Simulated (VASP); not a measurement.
# LuSe (P1) in VASP: single point with LDA

Aim: the single point of LuSe with LDA.

Program: VASP 6.6.1. These are calculated values, not measurements. Logs are shortened: lines on timing, memory, paths and dates and some standing lists are left out, and cuts for length are marked.

## Step 1: The cell of the first run

The typed cell holds 2 atoms: a = 3.943 Å, b = 3.943 Å, c = 3.943 Å, α = 60.00°, β = 60.00°, γ = 60.00°.

## Step 2: Single point, LDA

INCAR reads:

```
PREC     = Accurate       # precision mode
ENCUT    = 600            # plane-wave cutoff, eV
EDIFF    = 1E-6           # SCF threshold, eV
ISMEAR   = -1             # smearing method
SIGMA    = 0.15           # smearing width, eV
LREAL    = F              # projectors in reciprocal space
LASPH    = T              # aspherical terms in the spheres
NELM     = 120            # most SCF steps
ALGO     = Normal         # electronic algorithm
ISIF     = 2              # what is computed and relaxed
LWAVE    = F              # write WAVECAR
LCHARG   = T              # write CHGCAR
GGA      = CA             # functional
LELF     = T              # ELF
LVHAR    = T            
NBANDS   = 22             # bands
GGA_COMPAT= F
```

KPOINTS reads:

```
regular mesh
0
Gamma
  5 5 5
```

POSCAR reads:

```
LuSe
1.0
    0.0000000000      2.7880000000      2.7880000000
    2.7880000000      0.0000000000      2.7880000000
    2.7880000000      2.7880000000      0.0000000000
Lu Se
1 1
Direct
   -0.0049704700     -0.0337041138      0.0099905752
    0.4967263293      0.5078554199      0.5131858011
```

Potentials or basis: VASP PAW PBE potentials, release 64 (Lu, Se).

Run with:

```console
cat potpaw_PBE.64/Lu/POTCAR potpaw_PBE.64/Se/POTCAR > POTCAR
mpirun -np 1 vasp_std > vasp.out
```

OUTCAR:

```text
PREC = Accurate
   ENCUT = 600
   EDIFF = 1E-6
   ISMEAR = -1
   LREAL = F
   LASPH = T
   NELM = 120
   ISIF = 2
   GGA = CA

 ion  position               nearest neighbor table
   1  0.995  0.966  0.010-   2 2.67   2 2.67   2 2.78   2 2.81   2 2.91   2 2.92
   2  0.497  0.508  0.513-   1 2.67   1 2.67   1 2.78   1 2.81   1 2.91   1 2.92

  LATTYP: Found a face centered cubic cell.
 ALAT       =     5.5760000000

  Lattice vectors:

 A1 = (   0.0000000000,   2.7880000000,   2.7880000000)
 A2 = (   2.7880000000,   0.0000000000,   2.7880000000)
 A3 = (   2.7880000000,   2.7880000000,   0.0000000000)

Analysis of symmetry for initial positions (statically):
=====================================================================
 Subroutine PRICEL returns:
 Original cell was already a primitive cell.

 Routine SETGRP: Setting up the symmetry group for a
 face centered cubic supercell.

 Subroutine GETGRP returns: Found  1 space group operations
 (whereof  1 operations were pure point group operations)
 out of a pool of 48 trial point group operations.

The static configuration has the point symmetry C_1 .

Analysis of symmetry for dynamics (positions and initial velocities):
=====================================================================
 Subroutine PRICEL returns:
 Original cell was already a primitive cell.

 Routine SETGRP: Setting up the symmetry group for a
 face centered cubic supercell.

 Subroutine GETGRP returns: Found  1 space group operations
 (whereof  1 operations were pure point group operations)
 out of a pool of 48 trial point group operations.

The dynamic configuration has the point symmetry C_1 .

 Subroutine INISYM returns: Found  1 space group operations
 (whereof  1 operations are pure point group operations),
 and found     1 'primitive' translations

----------------------------------------------------------------------------------------

                                     Primitive cell

  volume of cell :      43.3419

  direct lattice vectors                    reciprocal lattice vectors
     0.000000000  2.788000000  2.788000000    -0.179340029  0.179340029  0.179340029
     2.788000000  0.000000000  2.788000000     0.179340029 -0.179340029  0.179340029
     2.788000000  2.788000000  0.000000000     0.179340029  0.179340029 -0.179340029

  length of vectors
[... 77 lines left out ...]
   LNONCOLLINEAR =      F non collinear calculations
   LSORBIT =      F    spin-orbit coupling
   LASPH  =      T    aspherical Exc in radial PAW
   ENCUT  =  600.0 eV  44.10 Ry    6.64 a.u.   7.87  7.87  7.87*2*pi/ulx,y,z
   NELM   =    120;   NELMIN=  2; NELMDL= -5     # of ELM steps
   EDIFF  = 0.1E-05   stopping-criterion for ELM
   LREAL  =      F    real-space projection
   EDIFFG = 0.1E-04   stopping-criterion for IOM
   NSW    =      0    number of steps for IOM
   IBRION =     -1    ionic relax: 0-MD 1-quasi-New 2-CG
   NFREE  =      0    steps in history (QN), initial steepest desc. (CG)
   ISIF   =      2    stress and relaxation
   ISYM   =      2    0-nonsym 1-usesym 2-fastsym
   POTIM  = 0.5000    time-step for ionic-motion
   TEBEG  =    0.0;   TEEND  =   0.0 temperature during run
   PSTRESS=    0.0 pullay stress
   NELECT =      31.0000    total number of electrons
   NUPDOWN=      -1.0000    fix difference up-down
   EMIN   =  10.00;   EMAX   =-10.00  energy-range for DOS
   EFERMI =   0.00;   METHOD = LEGACY
   ISMEAR =    -1;   SIGMA  =   0.15  broadening in eV -4-tet -1-fermi 0-gaus
   EFERMI_NEDOS =   21; number of points for ismear=-14 and -15
   IALGO  =     38    algorithm
   IMIX   =      4    mixing-type and parameters
     AMIX     =   0.40;   BMIX     =  1.00
     AMIX_MAG =   1.60;   BMIX_MAG =  1.00
  volume/ion in A,a.u.               =      21.67       146.24
  Fermi-wavevector in a.u.,A,eV,Ry     =   1.464061  2.766675 29.163759  2.143476
  Thomas-Fermi vector in A             =   2.580082
   LORBIT       =      0    0 simple, 1 ext, 2 COOP (PROOUT), +10 PAW based schemes
   GGA     = CA    functional components
   LHFCALC =     F    Hartree Fock is set to
   AEXX    =    0.0000 exact exchange contribution
   IVDW    =     0    specifies the selected vdW correction
   LEPSILON=     F    determine dielectric tensor
   LRPA    =     F    only Hartree local field effects (RPA)
 non-spin polarized calculation
  energy-cutoff  :      600.00
  volume of cell :       43.34
 maximum number of plane-waves:      1459
   NGX = 15   NGY = 15   NGZ = 15

 number of electron      31.0000002 magnetization

 Free energy of the ion-electron system (eV)
  ---------------------------------------------------
  ext. energy  EPLUGINS =         0.00000000
  ---------------------------------------------------
  free energy    TOTEN  =       -12.66634131 eV

  energy without entropy =      -12.60096134  energy(sigma->0) =      -12.63365132

 E-fermi :   5.5604     XC(G=0): -11.3894

 val. band max:        5.5489937143   @ k =   0.2000   0.2000   0.2000
 cond. band min:       5.6558289390   @ k =   0.2000   0.4000  -0.2000
 fundamental gap:      0.1068352247
 Fermi energy:         5.5604291736

 k-point     1 :       0.0000    0.0000    0.0000
  band No.  band energies     occupation
      1     -51.4702      2.00000
      2     -22.3425      2.00000
      3     -22.3414      2.00000
      4     -22.3311      2.00000
      5     -10.2704      2.00000
      6      -0.7212      2.00000
[... 589 lines left out ...]
     21      10.4752      0.00000
     22      12.3720      0.00000

 [... further k-points ...]

------------------------ aborting loop because EDIFF is reached ----------------------------------------

  FORCE on cell =-STRESS in cart. coord.  units (eV):
  Direction    XX          YY          ZZ          XY          YZ          ZX
  --------------------------------------------------------------------------------------
  -------------------------------------------------------------------------------------
  Total       -0.3058939     -0.8560861     -0.3439566     -0.0131938     -0.0128046     -0.1193003
  in kB      -11.3076706    -31.6460662    -12.7146948     -0.4877228     -0.4733333     -4.4100528
  external PRESSURE =     -18.5561439 kB  Pullay stress =       0.0000000 kB

 VOLUME and BASIS-vectors are now :
 -----------------------------------------------------------------------------
  energy-cutoff  :      600.00
  volume of cell :       43.34
      direct lattice vectors                 reciprocal lattice vectors
     0.000000000  2.788000000  2.788000000    -0.179340029  0.179340029  0.179340029
     2.788000000  0.000000000  2.788000000     0.179340029 -0.179340029  0.179340029
     2.788000000  2.788000000  0.000000000     0.179340029  0.179340029 -0.179340029

 POSITION                                       TOTAL-FORCE (eV/Angst)
 -----------------------------------------------------------------------------------
      2.72189      2.80200      5.46818         0.873364      0.090763      0.841632
      2.84666      2.81564      2.80077        -0.873364     -0.090763     -0.841632
 -----------------------------------------------------------------------------------
    total drift:                                0.000729      0.000138      0.000678

  FREE ENERGIE OF THE ION-ELECTRON SYSTEM (eV)
  ---------------------------------------------------
  free  energy   TOTEN  =       -12.6663413071 eV

  energy  without entropy=      -12.6009613367  energy(sigma->0) =      -12.63365132
```

OSZICAR:

```text
N       E                     dE             d eps       ncg     rms          rms(c)
DAV:   1     0.153111397038E+03    0.15311E+03   -0.13093E+04  3792   0.479E+03
DAV:   2     0.970206732580E+00   -0.15214E+03   -0.14430E+03  3196   0.524E+02
DAV:   3    -0.122740379047E+02   -0.13244E+02   -0.13032E+02  3246   0.937E+01
DAV:   4    -0.129085114786E+02   -0.63447E+00   -0.63095E+00  3958   0.180E+01
DAV:   5    -0.129231687183E+02   -0.14657E-01   -0.14651E-01  3526   0.281E+00    0.649E+00
DAV:   6    -0.126964841091E+02    0.22668E+00   -0.54348E-01  4608   0.337E+01    0.349E+00
DAV:   7    -0.126706076656E+02    0.25876E-01   -0.20684E-01  4360   0.407E+00    0.103E+00
DAV:   8    -0.126664587033E+02    0.41490E-02   -0.16952E-02  4504   0.267E+00    0.157E-01
DAV:   9    -0.126663106867E+02    0.14802E-03   -0.16916E-03  4502   0.707E-01    0.758E-02
DAV:  10    -0.126663427628E+02   -0.32076E-04   -0.21283E-04  4338   0.170E-01    0.189E-02
DAV:  11    -0.126663415464E+02    0.12164E-05   -0.14559E-05  4418   0.444E-02    0.603E-03
DAV:  12    -0.126663413071E+02    0.23926E-06   -0.20066E-06  3224   0.207E-02
   1 F= -.12666341E+02 E0= -.12633651E+02  d E =-.653800E-01
```

It took 80 s on 1 thread of AMD EPYC (Zen 3), shared host; peak memory 0.19 GiB.

What came out:

```
Free energy            : -12.6663 eV
Pressure               : -1.9 GPa
Largest force          : 1.216 eV/Å
Band gap on the k mesh : zero (an odd number of electrons rules out a gap without spin polarisation)
```

Forces on the atoms (eV/Å):
```
Lu   0.873  0.091  0.842
Se  -0.873 -0.091 -0.842
```

Caveat: the k points lie up to 0.39 Å⁻¹ apart, too coarse for converged energies and pressures of a metal; the PAW data sets were made with another functional, which shifts forces and pressure a little; spin-orbit coupling is left out, which moves the levels of the heavy elements; an odd number of electrons without spin polarisation forces a metal; a magnetic or distorted state may lie lower.

The gap in the log of VASP goes by the Fermi energy; the results here count the filled bands.